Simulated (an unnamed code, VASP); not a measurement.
# Li15Ge4 (I-43d) in two plane-wave programs

One calculation is typed for both programs; each brings its own data sets. How far apart do they land? The structure shown is the start of the unnamed-code relaxation below; VASP solves that cell, so the two are compared at the walk's first step.

Main program and level: unnamed code; plane waves, with VASP 6.6.1 beside it; r2SCAN.

## Step 1: Set-up

It takes space group I-43d (No. 220, cubic). The conventional cell has a = 10.594 Å, b = 10.594 Å, c = 10.594 Å, α = 90.00°, β = 90.00°, γ = 90.00°. Nearest to Li lie 3 Ge at 2.61 to 2.81 Å and 5 Li at 2.65 to 2.81 Å. Li has 8 Li at 2.74 to 2.77 Å and 4 Ge at 2.86 Å nearest. Ge has 12 Li at 2.61 to 2.86 Å nearest. Farther neighbours are not listed.

## Step 2: unnamed code: relaxation, r2SCAN

The unnamed code runs on its PAW soft_1 files.

The two programs are compared at the cell with which this relaxation starts, whose forces are those of its first step.

The input, input.yaml:

```yaml
crystal:
  lattice:
    - [-5.296977, 5.296977, 5.296977]
    - [5.296977, -5.296977, 5.296977]
    - [5.296977, 5.296977, -5.296977]
  atoms:
    - { symbol: Li, position: [0.77532447, 0.68987644, 0.16020181] }
    - { symbol: Li, position: [0.16020181, 0.77532447, 0.68987644] }
    - { symbol: Li, position: [0.88487734, 0.91455197, 0.72467553] }
    - { symbol: Li, position: [0.47032537, 0.81012356, 0.58544803] }
    - { symbol: Li, position: [0.33979819, 0.02967463, 0.61512266] }
    - { symbol: Li, position: [0.68987644, 0.16020181, 0.77532447] }
    - { symbol: Li, position: [0.08544803, 0.31012356, 0.97032537] }
    - { symbol: Li, position: [0.83979819, 0.11512266, 0.52967463] }
    - { symbol: Li, position: [0.625, 0.75, 0.375] }
    - { symbol: Li, position: [0.75, 0.375, 0.625] }
    - { symbol: Li, position: [0.25, 0.125, 0.875] }
    - { symbol: Li, position: [0.375, 0.625, 0.75] }
    - { symbol: Li, position: [0.125, 0.875, 0.25] }
    - { symbol: Li, position: [0.875, 0.25, 0.125] }
    - { symbol: Li, position: [0.66020181, 0.18987644, 0.27532447] }
    - { symbol: Li, position: [0.61512266, 0.33979819, 0.02967463] }
    - { symbol: Li, position: [0.81012356, 0.58544803, 0.47032537] }
    - { symbol: Li, position: [0.91455197, 0.72467553, 0.88487734] }
    - { symbol: Li, position: [0.58544803, 0.47032537, 0.81012356] }
    - { symbol: Li, position: [0.02967463, 0.61512266, 0.33979819] }
    - { symbol: Li, position: [0.72467553, 0.88487734, 0.91455197] }
    - { symbol: Li, position: [0.97032537, 0.08544803, 0.31012356] }
    - { symbol: Li, position: [0.38487734, 0.22467553, 0.41455197] }
    - { symbol: Li, position: [0.22467553, 0.41455197, 0.38487734] }
    - { symbol: Li, position: [0.11512266, 0.52967463, 0.83979819] }
    - { symbol: Li, position: [0.27532447, 0.66020181, 0.18987644] }
    - { symbol: Li, position: [0.18987644, 0.27532447, 0.66020181] }
    - { symbol: Li, position: [0.31012356, 0.97032537, 0.08544803] }
    - { symbol: Li, position: [0.52967463, 0.83979819, 0.11512266] }
    - { symbol: Li, position: [0.41455197, 0.38487734, 0.22467553] }
    - { symbol: Ge, position: [0.5, 1.0, 0.91493906] }
    - { symbol: Ge, position: [0.41493906, 0.5, 0.0] }
    - { symbol: Ge, position: [0.08506094, 0.08506094, 0.08506094] }
    - { symbol: Ge, position: [0.0, 0.41493906, 0.5] }
    - { symbol: Ge, position: [0.58506094, 0.58506094, 0.58506094] }
    - { symbol: Ge, position: [0.0, 0.91493906, 0.5] }
    - { symbol: Ge, position: [0.91493906, 0.5, 0.0] }
    - { symbol: Ge, position: [0.5, 0.0, 0.41493906] }
basis:
  ecutwfc: 500
  xc_grid: 2
hamiltonian:
  xc: r2scan
  pseudopotentials: { kind: paw, paw: { folder: soft_1 } }
kpoints:
  mp_grid: { grid: [5, 5, 5] }
scf:
  occupations: { method: fermi_dirac, width: 0.05 }
  max_iter: 150
output:
  forces: true
  stress: true
relax:
  f_tol: 0.01
  max_steps: 60
  cell: {}
checkpoint:
  write: "../r2scan.run"
  compress: false
  write_wavefunctions: false
  write_every: 100000
```

Launch:

```
> dft run input.yaml --threads 4 --pin off --max-ram 7536MiB --backend cpu --events-out ev --progress --plain --runs-dir out
```

Numbers of over 12 decimals in the logs are rounded to 6 here.

Log:

```text
Engine: dft, aarch64-unknown-linux-gnu
Pseudopotentials: kind: paw
Pseudopotential: Li, paw, valence charge 3, recommended cutoff 500 eV (meta_gga), soft_1/Li.paw
Pseudopotential: Ge, paw, valence charge 14, recommended cutoff 500 eV (meta_gga), soft_1/Ge.paw
Functional definition: r2SCAN
  parameter k0 = 0.174
  parameter k1 = 0.065
  parameter a1 = 4.9479
  exchange = r2scan_x(k0 = k0, k1 = k1, a1 = a1)
  correlation = r2scan_c
Crystal: 38 atoms, lattice volume = 594.490 Å³
Basis set: ecut = 500 eV, 14963 PW (Γ), exchange–correlation on 144×144×144 points (8 copies of the dense FFT grid, shifted against one another)
Bands: 139, of which v1, the nominal top of the filled ones, is band 101 counted from 1 (100 counted from 0)
Symmetry: 24 space group operations
Space group: I-43d (ITA 220), of the structure as read, at distance tolerance 8.4e-5 Å
k-points: 10 of 125 (time reversal used)
Non-local potential: Li, projectors of the file, l = 0: 3, l = 1: 2, l = 2: 1
Non-local potential: Ge, projectors of the file, l = 0: 2, l = 1: 2, l = 2: 3, l = 3: 1
PAW form: soft (Blöchl's): semilocal exchange-correlation on the pseudo side does not see the compensation charge
PAW frozen core: Ge, regenerated for the run's functional (the file was generated under x = pbe(κ = 0.804, μ = 0.219515), c = pbe(β = 0.066725))
PAW one-centre angular grid: Li, 302 points (default); XC on 295 of its mesh's 2161 points in the sphere
PAW one-centre angular grid: Ge, 590 points (default); XC on 160 Gauss nodes
Initial density: superposition of atomic densities (chi_scale 0.1, normalization cell, long waves kept (reshape's long-wave potential 0.00 eV rms))
Initial wavefunctions: pseudopotential atomic-orbital guess
Functional: x = r2scan, c = r2scan; τ floored in thin density (d = 2e-4 eV/Å³)
iter 1 solved again at ethr=2.22e-3 eV; its pass at ethr=3.10e-3 eV (dr2=4.48e0 eV) is discarded
SCF iter   1: F=—  HF=-40589.748889 eV  |F-HF|=—  |Δ(HF+E_count)|=         —  Δρ=2.96e-2  dr2=4.50e0  dr2_τ=3.44e-2  ethr=2.22e-3  ⟨swp⟩=5.5  Hψ=7653  notcnv=0
preconditioner: auto → Kerker (q_TF=auto, 2.279 Å⁻¹)  [metal: Δε(μ)=0.024 eV  Ē_g=7.360 eV  σ=0.050 eV  W_gap=0.12  n_scr=134 (ndim 8)  ℏωp=12.0 eV  f_vac=0.000  D(μ)=11.21/eV (n_scr^D=54)]
SCF iter   2: F=—  HF=-40590.514651 eV  |F-HF|=—  |Δ(HF+E_count)|=   7.66e-1  Δρ=1.80e-2  dr2=1.81e0  dr2_τ=1.24e-2  ethr=2.22e-3  ⟨swp⟩=3.0  Hψ=2441  notcnv=0  defer=115
SCF iter   3: F=—  HF=-40590.882823 eV  |F-HF|=—  |Δ(HF+E_count)|=   3.68e-1  Δρ=5.40e-3  dr2=3.31e-1  dr2_τ=1.15e-3  ethr=8.98e-4  ⟨swp⟩=2.2  Hψ=2247  notcnv=0  defer=143
SCF iter   4: F=—  HF=-40590.849216 eV  |F-HF|=—  |Δ(HF+E_count)|=   3.36e-2  Δρ=2.82e-3  dr2=1.32e-1  dr2_τ=1.52e-4  ethr=1.64e-4  ⟨swp⟩=2.1  Hψ=2179  notcnv=0  defer=226
SCF iter   5: F=—  HF=-40590.879274 eV  |F-HF|=—  |Δ(HF+E_count)|=   3.01e-2  Δρ=7.14e-4  dr2=6.25e-3  dr2_τ=3.81e-5  ethr=6.51e-5  ⟨swp⟩=2.3  Hψ=1641  notcnv=0  defer=226
SCF iter   6: F=—  HF=-40590.885747 eV  |F-HF|=—  |Δ(HF+E_count)|=   6.47e-3  Δρ=2.84e-4  dr2=9.88e-4  dr2_τ=2.03e-6  ethr=3.09e-6  ⟨swp⟩=3.0  Hψ=2313  notcnv=0  defer=246
SCF iter   7: F=—  HF=-40590.887614 eV  |F-HF|=—  |Δ(HF+E_count)|=   1.87e-3  Δρ=1.03e-4  dr2=1.39e-4  dr2_τ=3.54e-7  ethr=4.89e-7  ⟨swp⟩=2.0  Hψ=1827  notcnv=0  defer=246
SCF iter   8: F=—  HF=-40590.887811 eV  |F-HF|=—  |Δ(HF+E_count)|=   1.97e-4  Δρ=3.34e-5  dr2=1.53e-5  dr2_τ=2.23e-8  ethr=6.86e-8  ⟨swp⟩=3.0  Hψ=2153  notcnv=0  defer=246
SCF iter   9: F=—  HF=-40590.887758 eV  |F-HF|=—  |Δ(HF+E_count)|=   5.31e-5  Δρ=1.10e-5  dr2=1.07e-6  dr2_τ=2.29e-9  ethr=7.55e-9  ⟨swp⟩=2.0  Hψ=1997  notcnv=0  defer=246
SCF iter  10: F=-40590.887761 eV  HF=-40590.887761 eV  |F-HF|=7.69e-8  |Δ(HF+E_count)|=   2.76e-6  Δρ=2.60e-6  dr2=6.41e-8  dr2_τ=1.52e-10  ethr=4.95e-11  ⟨swp⟩=3.0  Hψ=4795  notcnv=0
SCF 1 converged in 10 iterations: F = -40590.887761 eV  dr2 = 6.41e-8
  greatest PAW one-centre occupation: 0.999 electrons in one spin orbital (limit 2), on the Li atom at site 12 (counted from 0), in its partial waves of l = 0
relax step   1: F+E_penalty+E_count = -40590.88776114 eV  Δ(F+E_penalty+E_count) = +0.000e0 eV  max|allowed force component| = 2.086e-2 eV/Å  Δτ_max = 0.0000 Å  P = +0.694 GPa  Ω = 594.490 Å³  (10 SCF iters, dr2 threshold 1.00e-7 eV, accepted)
Crystal: 38 atoms, lattice volume = 613.733 Å³
Basis set: ecut = 500 eV, 15587 PW (Γ), exchange–correlation on 144×144×144 points (8 copies of the dense FFT grid, shifted against one another)
Initial density: handed on by an earlier stage of this run
Initial wavefunctions: those handed on with the density
iter 1 solved again at ethr=2.60e-5 eV; its pass at ethr=3.10e-3 eV (dr2=5.25e-2 eV) is discarded
SCF iter   1: F=—  HF=-40590.846487 eV  |F-HF|=—  |Δ(HF+E_count)|=         —  Δρ=3.11e-3  dr2=5.09e-2  dr2_τ=2.28e-2  ethr=2.60e-5  ⟨swp⟩=3.2  Hψ=5786  notcnv=0
[...]
preconditioner: auto → Kerker (q_TF=auto, 2.271 Å⁻¹)  [metal: Δε(μ)=0.035 eV  Ē_g=7.299 eV  σ=0.050 eV  W_gap=0.17  n_scr=134 (ndim 8)  ℏωp=11.9 eV  f_vac=0.000  D(μ)=12.02/eV (n_scr^D=78)]
SCF iter   2: F=—  HF=-40590.920168 eV  |F-HF|=—  |Δ(HF+E_count)|=   1.52e-3  Δρ=6.08e-5  dr2=5.43e-7  dr2_τ=2.69e-6  ethr=1.07e-9  ⟨swp⟩=2.0  Hψ=2494  notcnv=0
[...]
SCF converged after 7 iterations
Free energy (F): -40590.920795 eV
Harris-Foulkes:  -40590.920795 eV  (|F-HF|=8.00e-11)
Internal energy: -40590.824277 eV  (E = F + TS)
E sigma→0 (E₀):  -40590.872536 eV
Entropy (-TS):   -0.096518 eV (-2.540 meV/atom)
Fermi energy:    3.542087 eV
--- Per-component energies (eV) ---
  E_band       = -4193.801151
  E_kinetic    = 1236.477880
  E_local      = -24317.414367  (includes V_loc(G=0)·N_el)
  E_nonlocal   = 1152.254492
  E_hartree    = 10819.898864
  E_xc         = -785.005098
  E_vxc        = -912.389891  (∫ρ·V_xc dr)
  E_paw        = -16952.894038  (= ΣΔE_a)
  E_vpaw       = -3041.261850  (= ΣTr[D̂ρ^β])
  E_aug_tail   = 0.004046  (compensation charges beyond the density's cutoff)
  E_vtau       = 48.730556  (kinetic-family band-sum trace: ∫τ·v_τ [+ j·A + Jᵃ·Aᵃ] dr)
  E_ewald      = -11735.459971
  E_core_change = -8.686085  (= ΣΔE_core)
  E_smearing   = -0.096518  (= −TS)
  E_closure    = 0.000000  (closes the sum)
  Σ components = -40590.920795   (vs F -40590.920795, Δ=0.00e0)
--- Forces (eV/Å), atoms counted from 1 ---
  atom   1  Li     0.00383295    -0.00241019     0.00100793
  atom   2  Li     0.00100793     0.00383295    -0.00241019
  atom   3  Li     0.00241019    -0.00100793     0.00383295
  atom   4  Li    -0.00383295    -0.00241019    -0.00100793
  atom   5  Li     0.00100793    -0.00383295     0.00241019
  atom   6  Li    -0.00241019     0.00100793     0.00383295
  atom   7  Li    -0.00100793    -0.00241019    -0.00383295
  atom   8  Li     0.00100793     0.00241019    -0.00383295
  atom   9  Li    -0.00000000    -0.00000000    -0.00000000
  atom  10  Li    -0.00000000    -0.00000000    -0.00000000
  atom  11  Li    -0.00000000     0.00000000    -0.00000000
  atom  12  Li    -0.00000000     0.00000000    -0.00000000
  atom  13  Li    -0.00000000    -0.00000000     0.00000000
  atom  14  Li     0.00000000    -0.00000000     0.00000000
  atom  15  Li     0.00100793    -0.00241019     0.00383295
  atom  16  Li     0.00241019     0.00100793    -0.00383295
  atom  17  Li    -0.00241019    -0.00100793    -0.00383295
  atom  18  Li    -0.00100793     0.00383295     0.00241019
  atom  19  Li    -0.00100793    -0.00383295    -0.00241019
  atom  20  Li    -0.00383295     0.00241019     0.00100793
  atom  21  Li     0.00383295     0.00241019    -0.00100793
  atom  22  Li    -0.00383295    -0.00100793    -0.00241019
  atom  23  Li     0.00241019     0.00383295    -0.00100793
  atom  24  Li     0.00383295    -0.00100793     0.00241019
[...]
atom  31  Ge    -0.00149829    -0.00149829     0.00149829
  atom  32  Ge     0.00149829    -0.00149829    -0.00149829
  atom  33  Ge     0.00149829     0.00149829     0.00149829
  atom  34  Ge    -0.00149829     0.00149829    -0.00149829
  atom  35  Ge     0.00149829     0.00149829     0.00149829
  atom  36  Ge    -0.00149829     0.00149829    -0.00149829
  atom  37  Ge     0.00149829    -0.00149829    -0.00149829
  atom  38  Ge    -0.00149829    -0.00149829     0.00149829
  max |Σ_I F_I| component: 5.92e-17 eV/Å
--- Stress (GPa, compression-positive) ---
        0.025993      -0.000000      -0.000000
        0.000000       0.025993      -0.000000
       -0.000000      -0.000000       0.025993
  P = ⅓ Tr σ = 0.0260 GPa (0.260 kbar)
--- Relaxed structure (3 steps of the walk, 3 accepted, 1 SCFs on fresh bases) ---
  F+E_penalty+E_count = -40590.92079521 eV   max|allowed force component| = 3.833e-3 eV/Å   (the final SCF, on the basis selected at the relaxed cell)
  cell:  # Å, volume = 607.6064 Å³
    - [-5.335651, 5.335651, 5.335651]
    - [5.335651, -5.335651, 5.335651]
    - [5.335651, 5.335651, -5.335651]
  atoms:
    - { symbol: Li, position: [0.776670, 0.689664, 0.161193] }
    - { symbol: Li, position: [0.161193, 0.776670, 0.689664] }
    - { symbol: Li, position: [0.884523, 0.912994, 0.723330] }
    - { symbol: Li, position: [0.471529, 0.810336, 0.587006] }
    - { symbol: Li, position: [0.338807, 0.028471, 0.615477] }
    - { symbol: Li, position: [0.689664, 0.161193, 0.776670] }
    - { symbol: Li, position: [0.087006, 0.310336, 0.971529] }
    - { symbol: Li, position: [0.838807, 0.115477, 0.528471] }
    - { symbol: Li, position: [0.625000, 0.750000, 0.375000] }
    - { symbol: Li, position: [0.750000, 0.375000, 0.625000] }
    - { symbol: Li, position: [0.250000, 0.125000, 0.875] }
    - { symbol: Li, position: [0.375000, 0.625000, 0.750000] }
    - { symbol: Li, position: [0.125000, 0.875000, 0.250000] }
    - { symbol: Li, position: [0.875, 0.250000, 0.125000] }
    - { symbol: Li, position: [0.661193, 0.189664, 0.276670] }
    - { symbol: Li, position: [0.615477, 0.338807, 0.028471] }
    - { symbol: Li, position: [0.810336, 0.587006, 0.471529] }
    - { symbol: Li, position: [0.912994, 0.723330, 0.884523] }
    - { symbol: Li, position: [0.587006, 0.471529, 0.810336] }
    - { symbol: Li, position: [0.028471, 0.615477, 0.338807] }
    - { symbol: Li, position: [0.723330, 0.884523, 0.912994] }
    - { symbol: Li, position: [0.971529, 0.087006, 0.310336] }
    - { symbol: Li, position: [0.384523, 0.223330, 0.412994] }
    - { symbol: Li, position: [0.223330, 0.412994, 0.384523] }
    - { symbol: Li, position: [0.115477, 0.528471, 0.838807] }
    - { symbol: Li, position: [0.276670, 0.661193, 0.189664] }
    - { symbol: Li, position: [0.189664, 0.276670, 0.661193] }
    - { symbol: Li, position: [0.310336, 0.971529, 0.087006] }
    - { symbol: Li, position: [0.528471, 0.838807, 0.115477] }
    - { symbol: Li, position: [0.412994, 0.384523, 0.223330] }
    - { symbol: Ge, position: [0.500000, 1.000000, 0.916368] }
    - { symbol: Ge, position: [0.416368, 0.500000, 0.0] }
    - { symbol: Ge, position: [0.083632, 0.083632, 0.083632] }
    - { symbol: Ge, position: [6.938893903907228e-18, 0.416368, 0.500000] }
    - { symbol: Ge, position: [0.583632, 0.583632, 0.583632] }
    - { symbol: Ge, position: [0.0, 0.916368, 0.500000] }
    - { symbol: Ge, position: [0.916368, 0.500000, 0.0] }
    - { symbol: Ge, position: [0.500000, 0.0, 0.416368] }
```

Run time: 6.7 min. Hardware: 4 threads of Arm Neoverse N1, shared host; peak memory 2.7 GiB.

[end of part 1 of 2]

[Lines on the potential files, build, host, timing and source positions are cut from VASP's logs without a mark.]

[Logs are printed without paths, hosts, clocks, repeated set-up lines and the standing remarks that a program may print on its own settings, such as how far it seeks lower states.]

[Hosts, paths, dates, database ids (printed as entryN), source tags and the programs' standing remarks are cut or masked in the printed files.]

[VASP runs that did not converge can be left out without a line of their own.]
